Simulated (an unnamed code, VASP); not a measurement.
# Cross-check of MnS between VASP and the unnamed code, part 2 of 2

Aim: how closely do two programs agree when they are given the same cell, functional and k mesh? The cell is taken from a series of runs on this material, whose earlier steps may have relaxed, scaled, displaced or heated it; both programs get it as it stands.

VASP 6.6.1 and the unnamed code.

So far: Starting point; the unnamed code: single point, HSE06.

**3. VASP: single point, HSE06**

Level of this step: HSE06, spin-polarised from a ferromagnetic start; plane waves and PAW (Mn_pv, S) (VASP).

The same cell, functional, mesh and smearing now go to VASP, with its own data sets.

Lines of VASP's logs that name or quote its potential files are left out.

The run reads the wave functions of an earlier VASP run, which isn't shown here.

Contents of INCAR:

```
SYSTEM = MnS
PREC = Accurate
ENCUT = 400
EDIFF = 1E-06
NELM = 100
ISMEAR = -1
SIGMA = 0.01
LREAL = .FALSE.
ALGO = Normal
LHFCALC = .TRUE.
AEXX = 0.25
GGA = PE
HFSCREEN = 0.208
LASPH = .TRUE.
NBANDS = 19
ISPIN = 2
MAGMOM = 4.51 0.16
LMAXMIX = 4
PRECFOCK = Fast
LORBIT = 11
LWAVE = .FALSE.
LCHARG = .FALSE.
KPAR = 8
ISIF = 2
```

Contents of POSCAR:

```
MnS
1.0
    0.0000000000      2.6045000000      2.6045000000
    2.6045000000      0.0000000000      2.6045000000
    2.6045000000      2.6045000000      0.0000000000
Mn S
1 1
Direct
    0.0000000000      0.0000000000      0.0000000000
    0.5000000000      0.5000000000      0.5000000000
```

Contents of KPOINTS:

```
Automatic mesh
0
Gamma
4 4 4
0 0 0
```

PAW data sets: Mn_pv and S (PBE family, release 64).

Command:

```console
> mpirun -np 8 vasp_std
```

Numbers of over 12 decimals in the logs are rounded to 6 here.

The program printed:

```text
[banner, memory and clock lines left out]
running    8 mpi-ranks, on    1 nodes
 distrk:  each k-point on    1 cores,    8 groups
 distr:  one band on    1 cores,    1 groups

 POSCAR found type information on POSCAR MnS
 POSCAR found :  2 types and       2 ions
|                                                                             |
|           W    W    AA    RRRRR   N    N  II  N    N   GGGG   !!!           |
|           W    W   A  A   R    R  NN   N  II  NN   N  G    G  !!!           |
|           W    W  A    A  R    R  N N  N  II  N N  N  G       !!!           |
|           W WW W  AAAAAA  RRRRR   N  N N  II  N  N N  G  GGG   !            |
|           WW  WW  A    A  R   R   N   NN  II  N   NN  G    G                |
|           W    W  A    A  R    R  N    N  II  N    N   GGGG   !!!           |
|                                                                             |
|     For optimal performance we recommend to set                             |
|       NCORE = 2 up to number-of-cores-per-socket                            |
|     NCORE specifies how many cores store one orbital (NPAR=cpu/NCORE).      |
|     This setting can greatly improve the performance of VASP for DFT.       |
|     The default, NCORE=1 might be grossly inefficient on modern             |
|     multi-core architectures or massively parallel machines. Do your        |
|     Unfortunately you need to use the default for GW and RPA                |
|     calculations (for HF NCORE is supported but not extensively tested      |
|     yet).                                                                   |
|                                                                             |

 LDA part: xc-table for (Slater+PW92), standard interpolation
 found WAVECAR, reading the header
 POSCAR, INCAR and KPOINTS ok, starting setup
 FFT: planning ... GRIDC
 FFT: planning ... GRID_SOFT
 FFT: planning ... GRID
 reading WAVECAR
 the WAVECAR file was read successfully
 initial charge from wavefunction
 entering main loop
       N       E                     dE             d eps       ncg     rms          rms(c)
DAV:   1    -0.203234212594E+02   -0.20323E+02   -0.47101E-01   651   0.903E+00    0.373E+00
DAV:   2    -0.203997610310E+02   -0.76340E-01   -0.13473E-01   677   0.334E+00    0.262E+00
DAV:   3    -0.203998286713E+02   -0.67640E-04   -0.24202E-02   641   0.118E+00    0.148E+00
DAV:   4    -0.204003428361E+02   -0.51416E-03   -0.29241E-03   638   0.403E-01    0.887E-01
DAV:   5    -0.204005276683E+02   -0.18483E-03   -0.52364E-04   632   0.185E-01    0.511E-01
DAV:   6    -0.204005925127E+02   -0.64844E-04   -0.81020E-05   635   0.627E-02    0.296E-01
DAV:   7    -0.204005979109E+02   -0.53982E-05   -0.33962E-05   632   0.494E-02    0.171E-01
DAV:   8    -0.204006073326E+02   -0.94217E-05   -0.10575E-05   635   0.249E-02    0.954E-02
DAV:   9    -0.204006076767E+02   -0.34413E-06   -0.45154E-06   629   0.182E-02
   1 F= -.20400608E+02 E0= -.20400608E+02  d E =-.870464E-16  mag=     5.0028
```

OUTCAR, selected parts (step 3):

```text
ion  position               nearest neighbor table
   1  0.000  0.000  0.000-   2 2.60   2 2.60   2 2.60   2 2.60   2 2.60   2 2.60
   2  0.500  0.500  0.500-   1 2.60   1 2.60   1 2.60   1 2.60   1 2.60   1 2.60

  LATTYP: Found a face centered cubic cell.
 ALAT       =     5.2090000000

 Subroutine GETGRP returns: Found 48 space group operations
 (whereof 48 operations were pure point group operations)

The static configuration has the point symmetry O_h .

 Found      8 irreducible k-points:

   k-points           NKPTS =      8   k-points in BZ     NKDIM =     64   number of bands    NBANDS=     19

   dimension x,y,z NGX =    24 NGY =   24 NGZ =   24
   dimension x,y,z NGXF=    48 NGYF=   48 NGZF=   48

   ENCUT  =  400.0 eV  29.40 Ry    5.42 a.u.   6.01  6.01  6.01*2*pi/ulx,y,z

   NELECT =      19.0000    total number of electrons

 k-points in reciprocal lattice and weights: Automatic mesh
   0.00000000  0.00000000  0.00000000       0.016
   0.25000000  0.00000000  0.00000000       0.125
   0.50000000  0.00000000  0.00000000       0.062
   0.25000000  0.25000000  0.00000000       0.094
   0.50000000  0.25000000  0.00000000       0.375
  -0.25000000  0.25000000  0.00000000       0.188
   0.50000000  0.50000000  0.00000000       0.047
  -0.25000000  0.50000000  0.25000000       0.094

  exchange ACFDT corr.  =         0.00000000  see jH, gK, PRB 81, 115126

 average (electrostatic) potential at core
       1 -61.7563       2 -81.2521

 E-fermi :   6.3493

 spin component 1
 k-point     1 :       0.0000    0.0000    0.0000
  band No.  band energies     occupation
    ...
      8       1.0164      1.00000
      9       1.0164      1.00000
     10       4.2567      1.00000
     11       4.2567      1.00000
     12       4.2567      1.00000
     13       8.8986      0.00000
     14      15.7378      0.00000
     15      15.7378      0.00000
     16      15.7378      0.00000
     17      17.7512      0.00000
    ...

 k-point     2 :       0.2500    0.0000    0.0000
  band No.  band energies     occupation
    ...
      8       1.2293      1.00000
      9       1.2293      1.00000
     10       2.3764      1.00000
     11       5.1816      1.00000
     12       5.1817      1.00000
     13      10.6677      0.00000
     14      14.2641      0.00000
     15      14.3492      0.00000
     16      14.3493      0.00000
     17      17.7082      0.00000
    ...

 k-point     3 :       0.5000    0.0000    0.0000
  band No.  band energies     occupation
    ...
      8       1.4574      1.00000
      9       1.4575      1.00000
     10       2.1123      1.00000
     11       6.0110      1.00000
     12       6.0110      1.00000
     13       9.8279      0.00000
     14      12.5351      0.00000
     15      12.5351      0.00000
     16      16.2126      0.00000
     17      19.5213      0.00000
    ...

 k-point     4 :       0.2500    0.2500    0.0000
  band No.  band energies     occupation
    ...
      8       1.0566      1.00000
      9       1.1228      1.00000
     10       3.5951      1.00000
     11       3.6643      1.00000
     12       3.6643      1.00000
     13      10.7818      0.00000
     14      13.2179      0.00000
     15      13.9744      0.00000
     16      16.3413      0.00000
     17      16.3413      0.00000
    ...

 k-point     5 :       0.5000    0.2500    0.0000
  band No.  band energies     occupation
    ...
      8       1.3307      1.00000
      9       1.5013      1.00000
     10       2.0510      1.00000
     11       3.7937      1.00000
     12       4.2737      1.00000
     13      10.0219      0.00000
     14      12.9564      0.00000
     15      15.0604      0.00000
     16      15.3807      0.00000
     17      19.2494      0.00000
    ...

 k-point     6 :      -0.2500    0.2500    0.0000
  band No.  band energies     occupation
    ...
      8       1.3326      1.00000
      9       1.4802      1.00000
     10       2.5461      1.00000
     11       3.0592      1.00000
     12       5.7996      1.00000
     13      11.2934      0.00000
     14      13.6479      0.00000
     15      13.7880      0.00000
     16      13.9032      0.00000
     17      17.4916      0.00000
    ...

  Total        0.3503441      0.3503441      0.3503441     -0.0000000      0.0000000     -0.0000000
  in kB       15.8855499     15.8855499     15.8855499     -0.0000000      0.0000000     -0.0000000
  external PRESSURE =      15.8855499 kB  Pullay stress =       0.0000000 kB

  energy-cutoff  :      400.00
  volume of cell :       35.33
      direct lattice vectors                 reciprocal lattice vectors
     0.000000000  2.604500000  2.604500000    -0.191975427  0.191975427  0.191975427
     2.604500000  0.000000000  2.604500000     0.191975427 -0.191975427  0.191975427
     2.604500000  2.604500000  0.000000000     0.191975427  0.191975427 -0.191975427

 POSITION                                       TOTAL-FORCE (eV/Angst)
 -----------------------------------------------------------------------------------
      0.00000      0.00000      0.00000         0.000000      0.000000      0.000000
      2.60450      2.60450      2.60450        -0.000000     -0.000000     -0.000000
 -----------------------------------------------------------------------------------
    total drift:                               -0.000000     -0.000001     -0.000001

  FREE ENERGIE OF THE ION-ELECTRON SYSTEM (eV)
  ---------------------------------------------------
  free  energy   TOTEN  =       -20.4006076767 eV

  energy  without entropy=      -20.4006076767  energy(sigma->0) =      -20.40060768

 total charge
# of ion       s       p       d       tot
------------------------------------------
    1        0.207   6.166   4.886  11.258
    2        1.310   2.491   0.000   3.801
--------------------------------------------------
tot          1.517   8.657   4.886  15.059

 magnetization (x)
# of ion       s       p       d       tot
------------------------------------------
    1        0.041   0.032   4.483   4.556
    2        0.023   0.094   0.000   0.117
--------------------------------------------------
tot          0.064   0.126   4.483   4.673

[... 6 further parts left out ...]
```

The cell holds one magnetic atom, so no antiferromagnetic order fits into it. The k-mesh is coarse for exact exchange; levels may shift by about 0.1 eV on a finer one. The PAW data sets were made with PBE, which is usual practice but a small mismatch for other functionals.

**4. Comparison**

Known differences besides the potentials themselves: exact exchange at q = 0 is treated differently, which shows on coarse meshes; VASP keeps PBE cores, the unnamed code makes them for the functional; the data sets hold 21 valence electrons in the unnamed code (on its default PAW (the set named soft_2) files) and 19 in VASP; the cutoff is 420 eV in the unnamed code and 400 eV in VASP; VASP takes a coarser grid for exact exchange (PRECFOCK = Fast); site moments are counted in spheres of each program's own size. Total energies have different zeros and are not compared.

Compared:

```
              quantity  unnamed  VASP  difference
gap on the k mesh (eV)   0.943  0.948      -0.005
     total moment (μB)    5.00   5.00        0.00
    moment on Mn1 (μB)    4.51   4.56       -0.04
     moment on S2 (μB)    0.16   0.12       +0.04
```

A gap on the mesh is an upper bound, since the band edges may lie between its points.

**5. Summary of results**

```yaml
difference_in_gap_on_the_k_mesh_single_point_hse06: -0.0050 eV
```

**Reading.** The difference in gap on the k mesh is -0.0050 eV (single point, HSE06), within the 0.08 eV picked in this series as the mark of a large difference. The data sets hold unlike numbers of valence electrons (21 in the unnamed code and 19 in VASP), so part of the differences may come from the potentials. How closely two codes agree says nothing of how well the functional describes the real material.

[Lines on the potential files, build, host, timing and source positions are cut from VASP's logs without a mark.]

[Logs are printed without paths, hosts, clocks, repeated set-up lines and the standing remarks that a program may print on its own settings, such as how far it seeks lower states.]

[Hosts, paths, dates, database ids (printed as entryN), source tags and the programs' standing remarks are cut or masked in the printed files.]

[VASP runs that did not converge can be left out without a line of their own.]
